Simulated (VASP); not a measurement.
# ZrRhCN (R3m) in VASP: single point with PBEsol

Aim: the single point of ZrRhCN with PBEsol.

All numbers are computed with VASP 6.6.1; they aren't measurements. Logs are shortened: lines on timing, memory, paths and dates and some standing lists are left out, and cuts for length are marked.

## (1) The cell of the first run

The structure is trigonal, space group R3m (No. 160). Conventional cell: a = 3.100 Å, b = 3.100 Å, c = 15.275 Å, α = 90.00°, β = 90.00°, γ = 120.00°. Zr (site symmetry 3m) has 3 C at 2.20 Å and 3 N at 2.24 Å within 2.9 Å. Within 2.8 Å of Rh (site symmetry 3m) lie 3 C at 2.14 Å and 3 N at 2.20 Å. Within 2.8 Å of C (site symmetry 3m) lie 3 Rh at 2.14 Å and 3 Zr at 2.20 Å. N (site symmetry 3m) has 3 Rh at 2.20 Å and 3 Zr at 2.24 Å within 2.9 Å.

## (2) Single point, PBEsol, collinear spin, ferromagnetic start (Nb replaced by Rh, lengths x 0.973, strained)

File INCAR:

```
PREC     = Accurate       # precision mode
ENCUT    = 600            # plane-wave cutoff, eV
EDIFF    = 1E-6           # SCF threshold, eV
ISMEAR   = 0              # smearing method
SIGMA    = 0.1            # smearing width, eV
LREAL    = False          # projectors in reciprocal space
LASPH    = True           # aspherical terms in the spheres
NELM     = 200            # most SCF steps
ALGO     = Normal         # electronic algorithm
ISIF     = 2              # what is computed and relaxed
LWAVE    = False          # write WAVECAR
LCHARG   = False          # write CHGCAR
ISPIN    = 2              # spin polarisation
MAGMOM   = 0 1 0 0        # initial moments
LORBIT   = 11             # projections on sites
LMAXMIX  = 4              # l up to which the mixer works
GGA      = PS             # functional
NBANDS   = 30             # bands
GGA_COMPAT= False
```

File KPOINTS:

```
Automatic mesh
0
Gamma
  6 6 6
```

File POSCAR:

```
ZrRhCN
1.0
    1.5498712970      0.8948186106      5.0916948033
   -1.5498712970      0.8948186106      5.0916948033
    0.0000000000     -1.7896372211      5.0916948033
Zr Rh C N
1 1 1 1
Direct
    0.2523510000      0.2523510000      0.2523510000
    0.7467780000      0.7467780000      0.7467780000
    0.0032760000      0.0032760000      0.0032760000
    0.4975950000      0.4975950000      0.4975950000
```

Potentials or basis: VASP PAW PBE potentials, release 64 (Zr_sv, Rh_pv, C, N).

Run with:

```
$ cat potpaw_PBE.64/Zr_sv/POTCAR potpaw_PBE.64/Rh_pv/POTCAR potpaw_PBE.64/C/POTCAR potpaw_PBE.64/N/POTCAR > POTCAR
$ mpirun -np 1 vasp_std > vasp.out
```

OUTCAR:

```text
PREC = Accurate
   ENCUT = 600
   EDIFF = 1E-6
   ISMEAR = 0
   LREAL = False
   LASPH = True
   NELM = 200
   ISIF = 2
   ISPIN = 2
   LORBIT = 11
   GGA = PS

 ion  position               nearest neighbor table
   1  0.252  0.252  0.252-   3 2.20   3 2.20   3 2.20   4 2.24   4 2.24   4 2.24   2 3.04   2 3.04
                             2 3.04   2 3.18   2 3.18   2 3.18
   2  0.747  0.747  0.747-   3 2.14   3 2.14   3 2.14   4 2.20   4 2.20   4 2.20   1 3.04   1 3.04
                             1 3.04   1 3.18   1 3.18   1 3.18
   3  0.003  0.003  0.003-   2 2.14   2 2.14   2 2.14   1 2.20   1 2.20   1 2.20
   4  0.498  0.498  0.498-   2 2.20   2 2.20   2 2.20   1 2.24   1 2.24   1 2.24

  LATTYP: Found a trigonal (rhomboedric) cell.
 ALAT       =     5.3970508014
 COS(alpha) =     0.8350667357

  Lattice vectors:

 A1 = (   1.5498712970,   0.8948186106,   5.0916948033)
 A2 = (  -1.5498712970,   0.8948186106,   5.0916948033)
 A3 = (   0.0000000000,  -1.7896372211,   5.0916948033)

Analysis of symmetry for initial positions (statically):
=====================================================================
 Subroutine PRICEL returns:
 Original cell was already a primitive cell.

 Routine SETGRP: Setting up the symmetry group for a
 trigonal (rhombohedral) supercell.

 Subroutine GETGRP returns: Found  6 space group operations
 (whereof  6 operations were pure point group operations)
 out of a pool of 12 trial point group operations.

The static configuration has the point symmetry C_3v.

Analysis of symmetry for dynamics (positions and initial velocities):
=====================================================================
 Subroutine PRICEL returns:
 Original cell was already a primitive cell.

 Routine SETGRP: Setting up the symmetry group for a
 trigonal (rhombohedral) supercell.

 Subroutine GETGRP returns: Found  6 space group operations
 (whereof  6 operations were pure point group operations)
 out of a pool of 12 trial point group operations.

The dynamic configuration has the point symmetry C_3v.

Analysis of structural, dynamic, and magnetic symmetry:
=====================================================================
 Subroutine PRICEL returns:
 Original cell was already a primitive cell.

 Routine SETGRP: Setting up the symmetry group for a
 trigonal (rhombohedral) supercell.

 Subroutine GETGRP returns: Found  6 space group operations
 (whereof  6 operations were pure point group operations)
 out of a pool of 12 trial point group operations.

The overall configuration has the point symmetry C_3v.

 Subroutine INISYM returns: Found  6 space group operations
 (whereof  6 operations are pure point group operations),
 and found     1 'primitive' translations

----------------------------------------------------------------------------------------

                                     Primitive cell

  volume of cell :      42.3686

  direct lattice vectors                    reciprocal lattice vectors
     1.549871297  0.894818611  5.091694803     0.322607433  0.186257488  0.065466087
    -1.549871297  0.894818611  5.091694803    -0.322607433  0.186257488  0.065466087
     0.000000000 -1.789637221  5.091694803     0.000000000 -0.372514976  0.065466087

  length of vectors
     5.397050801  5.397050801  5.397050801     0.378223764  0.378223764  0.378223764

  position of ions in fractional coordinates (direct lattice)
     0.252351000  0.252351000  0.252351000
     0.746778000  0.746778000  0.746778000
     0.003276000  0.003276000  0.003276000
     0.497595000  0.497595000  0.497595000

  ion indices of the primitive-cell ions
   primitive index   ion index
                 1           1
                 2           2
                 3           3
                 4           4

----------------------------------------------------------------------------------------

 KPOINTS: Automatic mesh

Automatic generation of k-mesh.
 Grid dimensions read from file:
 generate k-points for:    6    6    6

 Generating k-lattice:

  Cartesian coordinates                     Fractional coordinates (reciprocal lattice)
     0.053767905  0.031042915  0.010911014     0.166666667  0.000000000  0.000000000
    -0.053767905  0.031042915  0.010911014     0.000000000  0.166666667  0.000000000
     0.000000000 -0.062085829  0.010911014     0.000000000  0.000000000  0.166666667

  Length of vectors
     0.063037294  0.063037294  0.063037294

  Shift w.r.t. Gamma in fractional coordinates (k-lattice)
     0.000000000  0.000000000  0.000000000

 Subroutine IBZKPT returns following result:
 ===========================================

 Found     32 irreducible k-points:

 Following reciprocal coordinates:
            Coordinates               Weight
  0.000000  0.000000  0.000000      1.000000
  0.166667 -0.000000 -0.000000      6.000000
  0.333333 -0.000000 -0.000000      6.000000
  0.500000 -0.000000  0.000000      3.000000
  0.166667  0.166667  0.000000      6.000000
  0.333333  0.166667 -0.000000     12.000000
[... 16 lines left out ...]
  0.500000  0.500000  0.166667      6.000000
 -0.333333  0.500000  0.166667     12.000000
 [... further k-points ...]
   k-points           NKPTS =     32   k-points in BZ     NKDIM =     32   number of bands    NBANDS=     30
   number of dos      NEDOS =    301   number of ions     NIONS =      4
   total plane-waves  NPLWV = 110592
   dimension x,y,z NGX =    48 NGY =   48 NGZ =   48
   dimension x,y,z NGXF=    96 NGYF=   96 NGZF=   96
   ions per type =               1   1   1   1
   NGX,Y,Z   is equivalent  to a cutoff of  14.79, 14.79, 14.79 a.u.
   NGXF,Y,Z  is equivalent  to a cutoff of  29.57, 29.57, 29.57 a.u.
 SYSTEM =  unknown system
   PREC   = accura    normal or accurate (medium, high low for compatibility)
   ISTART =      0    job   : 0-new  1-cont  2-samecut
   ICHARG =      2    charge: 1-file 2-atom 10-const
   ISPIN  =      2    spin polarized calculation?
   LNONCOLLINEAR =      F non collinear calculations
   LSORBIT =      F    spin-orbit coupling
   LASPH  =      T    aspherical Exc in radial PAW
   ENCUT  =  600.0 eV  44.10 Ry    6.64 a.u.  10.78 10.78 10.78*2*pi/ulx,y,z
   NELM   =    200;   NELMIN=  2; NELMDL= -5     # of ELM steps
   EDIFF  = 0.1E-05   stopping-criterion for ELM
   LREAL  =      F    real-space projection
   EDIFFG = 0.1E-04   stopping-criterion for IOM
   NSW    =      0    number of steps for IOM
   IBRION =     -1    ionic relax: 0-MD 1-quasi-New 2-CG
   NFREE  =      0    steps in history (QN), initial steepest desc. (CG)
   ISIF   =      2    stress and relaxation
   ISYM   =      2    0-nonsym 1-usesym 2-fastsym
   POTIM  = 0.5000    time-step for ionic-motion
   TEBEG  =    0.0;   TEEND  =   0.0 temperature during run
   PSTRESS=    0.0 pullay stress
   NELECT =      36.0000    total number of electrons
   NUPDOWN=      -1.0000    fix difference up-down
   EMIN   =  10.00;   EMAX   =-10.00  energy-range for DOS
   EFERMI =   0.00;   METHOD = LEGACY
   ISMEAR =     0;   SIGMA  =   0.10  broadening in eV -4-tet -1-fermi 0-gaus
   EFERMI_NEDOS =   21; number of points for ismear=-14 and -15
   IALGO  =     38    algorithm
   IMIX   =      4    mixing-type and parameters
     AMIX     =   0.40;   BMIX     =  1.00
     AMIX_MAG =   1.60;   BMIX_MAG =  1.00
  volume/ion in A,a.u.               =      10.59        71.48
  Fermi-wavevector in a.u.,A,eV,Ry     =   1.550580  2.930172 32.712475  2.404299
  Thomas-Fermi vector in A             =   2.655223
   LORBIT       =     11    0 simple, 1 ext, 2 COOP (PROOUT), +10 PAW based schemes
   GGA     = PS    functional components
   LHFCALC =     F    Hartree Fock is set to
   AEXX    =    0.0000 exact exchange contribution
   IVDW    =     0    specifies the selected vdW correction
   LEPSILON=     F    determine dielectric tensor
   LRPA    =     F    only Hartree local field effects (RPA)
 spin polarized calculation
 Gauss-broadening in eV      SIGMA  =   0.10
  energy-cutoff  :      600.00
  volume of cell :       42.37
 maximum number of plane-waves:      1434
 NGX is ok and might be reduce to    48
   NGX = 21   NGY = 21   NGZ = 21

 number of electron      35.9999999 magnetization       0.0017489

 number of electron      35.9999999 magnetization      -0.0004045

 Free energy of the ion-electron system (eV)
  ---------------------------------------------------
  ext. energy  EPLUGINS =         0.00000000
  ---------------------------------------------------
  free energy    TOTEN  =       -36.93668955 eV

  energy without entropy =      -36.93311517  energy(sigma->0) =      -36.93490236

 E-fermi :  11.6691     XC(G=0): -13.4389

 val. band max:       11.6676626260   @ k =   0.3333   0.1667   0.1667
 cond. band min:      11.7165868945   @ k =   0.5000   0.1667   0.1667
 fundamental gap:      0.0489242685
 Fermi energy:        11.6690687563

 spin component 1

 k-point     1 :       0.0000    0.0000    0.0000
  band No.  band energies     occupation
      1     -37.2271      1.00000
      2     -35.4282      1.00000
      3     -35.1058      1.00000
      4     -35.1058      1.00000
      5     -15.6538      1.00000
      6     -14.8375      1.00000
[... 22 lines left out ...]
     29      25.0172      0.00000
     30      25.0172      0.00000

 k-point     2 :       0.1667   -0.0000   -0.0000
  band No.  band energies     occupation
      1     -37.1874      1.00000
      2     -35.4224      1.00000
      3     -35.1411      1.00000
      4     -35.1145      1.00000
      5     -15.5827      1.00000
      6     -15.1789      1.00000
[... 718 lines left out ...]
 k-point    24 :      -0.3333    0.5000    0.1667
  band No.  band energies     occupation
      1     -37.0652      1.00000
      2     -35.4054      1.00000
      3     -35.2297      1.00000
      4     -35.1585      1.00000
      5     -15.9392      1.00000
      6     -15.3544      1.00000
[... 22 lines left out ...]
     29      25.2030      0.00000
     30      25.9030      0.00000

 [... further k-points ...]

 spin component 2

 k-point     1 :       0.0000    0.0000    0.0000
  band No.  band energies     occupation
      1     -37.2270      1.00000
      2     -35.4283      1.00000
      3     -35.1060      1.00000
      4     -35.1060      1.00000
      5     -15.6537      1.00000
      6     -14.8375      1.00000
[... 22 lines left out ...]
     29      25.0170      0.00000
     30      25.0170      0.00000

 k-point     2 :       0.1667   -0.0000   -0.0000
  band No.  band energies     occupation
      1     -37.1874      1.00000
      2     -35.4225      1.00000
      3     -35.1413      1.00000
      4     -35.1146      1.00000
      5     -15.5827      1.00000
      6     -15.1788      1.00000
[... 718 lines left out ...]
 k-point    24 :      -0.3333    0.5000    0.1667
  band No.  band energies     occupation
      1     -37.0652      1.00000
      2     -35.4056      1.00000
      3     -35.2298      1.00000
      4     -35.1586      1.00000
      5     -15.9391      1.00000
      6     -15.3544      1.00000
[... 22 lines left out ...]
     29      25.2029      0.00000
     30      25.9027      0.00000

 [... further k-points ...]

------------------------ aborting loop because EDIFF is reached ----------------------------------------

  FORCE on cell =-STRESS in cart. coord.  units (eV):
  Direction    XX          YY          ZZ          XY          YZ          ZX
  --------------------------------------------------------------------------------------
  -------------------------------------------------------------------------------------
  Total        6.0932307      6.0932307     -4.5340904      0.0000000     -0.0000000      0.0000000
  in kB      230.4166950    230.4166950   -171.4575047      0.0000000     -0.0000000      0.0000000
  external PRESSURE =      96.4586284 kB  Pullay stress =       0.0000000 kB

 VOLUME and BASIS-vectors are now :
 -----------------------------------------------------------------------------
  energy-cutoff  :      600.00
  volume of cell :       42.37
      direct lattice vectors                 reciprocal lattice vectors
     1.549871297  0.894818611  5.091694803     0.322607433  0.186257488  0.065466087
    -1.549871297  0.894818611  5.091694803    -0.322607433  0.186257488  0.065466087
     0.000000000 -1.789637221  5.091694803     0.000000000 -0.372514976  0.065466087

 POSITION                                       TOTAL-FORCE (eV/Angst)
 -----------------------------------------------------------------------------------
      0.00000      0.00000      3.85468         0.000000     -0.000000     -1.115840
      0.00000      0.00000     11.40710         0.000000     -0.000000     -2.678268
      0.00000      0.00000      0.05004         0.000000      0.000000      2.710622
      0.00000      0.00000      7.60081         0.000000      0.000000      1.083486
 -----------------------------------------------------------------------------------
    total drift:                                0.000000     -0.000000     -0.000317

  FREE ENERGIE OF THE ION-ELECTRON SYSTEM (eV)
  ---------------------------------------------------
  free  energy   TOTEN  =       -36.9366895472 eV

  energy  without entropy=      -36.9331151715  energy(sigma->0) =      -36.93490236

 total charge

# of ion       s       p       d       tot
------------------------------------------
    1        2.195   6.062   1.756  10.013
    2        0.344   6.344   7.153  13.841
    3        0.879   1.505   0.000   2.384
    4        1.231   2.434   0.000   3.665
--------------------------------------------------
tot          4.649  16.345   8.909  29.903

 magnetization (x)

# of ion       s       p       d       tot
------------------------------------------
    1        0.000   0.000   0.000   0.000
    2       -0.000  -0.000  -0.000  -0.000
    3        0.000   0.000   0.000   0.000
    4        0.000   0.000   0.000   0.000
--------------------------------------------------
tot         -0.000   0.000  -0.000  -0.000
```

Run time: 11 min. Hardware: 1 thread of Intel Xeon (Emerald Rapids), shared host; peak memory 0.45 GiB.

What came out:

| Item | Value |
| --- | --- |
| Free energy | -36.9367 eV |
| Pressure | 9.6 GPa |
| Largest force | 2.711 eV/Å |
| Band gap on the k mesh | zero (filled and empty bands overlap) |
| Net moment | 0.00 μB per cell |
| Valence electrons inside the program's atomic spheres | Zr 10.01; Rh 13.84; C 2.38; N 3.67 |

Forces on the atoms (eV/Å):
```
Zr   0.000  0.000 -1.116
Rh   0.000  0.000 -2.678
C    0.000  0.000  2.711
N    0.000  0.000  1.083
```

Stress tensor (GPa, compression positive):
```
 23.04   0.00   0.00
  0.00  23.04   0.00
  0.00   0.00 -17.15
```

Levels at points of the mesh, in eV from the Fermi level:
Spin up:
| k point | band 16 | band 17 | band 18 | band 19 | band 20 | band 21 |
| --- | --- | --- | --- | --- | --- | --- |
| (0.00, 0.00, 0.00) | -1.25 | -1.25 | -0.98 | -0.40 | -0.40 | 2.53 |
| (0.50, 0.00, 0.00) | -2.43 | -1.13 | -0.33 | 0.55 | 2.60 | 3.06 |
| (0.50, 0.50, 0.00) | -2.02 | -1.16 | -0.67 | 0.65 | 1.52 | 2.99 |
| (0.50, 0.50, 0.50) | -2.49 | -2.49 | -1.14 | 1.76 | 1.76 | 1.97 |
Spin down:
```csv
k point,band 14,band 15,band 16,band 17,band 18,band 19,band 20,band 21,band 22,band 23
"(0.00, 0.00, 0.00)",-2.74,-2.50,-1.25,-1.25,-0.98,-0.40,-0.40,2.53,2.53,3.14
"(0.50, 0.00, 0.00)",-4.66,-3.90,-2.43,-1.13,-0.33,0.55,2.60,3.06,4.95,5.23
"(0.50, 0.50, 0.00)",-4.19,-2.05,-2.02,-1.16,-0.67,0.65,1.52,2.99,5.03,5.16
"(0.50, 0.50, 0.50)",-3.62,-3.62,-2.49,-2.49,-1.14,1.76,1.76,1.97,2.63,2.63
```

Caveat: the k points lie up to 0.40 Å⁻¹ apart; the cell differs from its parent crystal (Nb replaced by Rh, lengths x 0.973, strained); the PAW data sets were made with another functional, which shifts forces and pressure a little.

The gap in the log of VASP goes by the Fermi energy; the results here count the filled bands.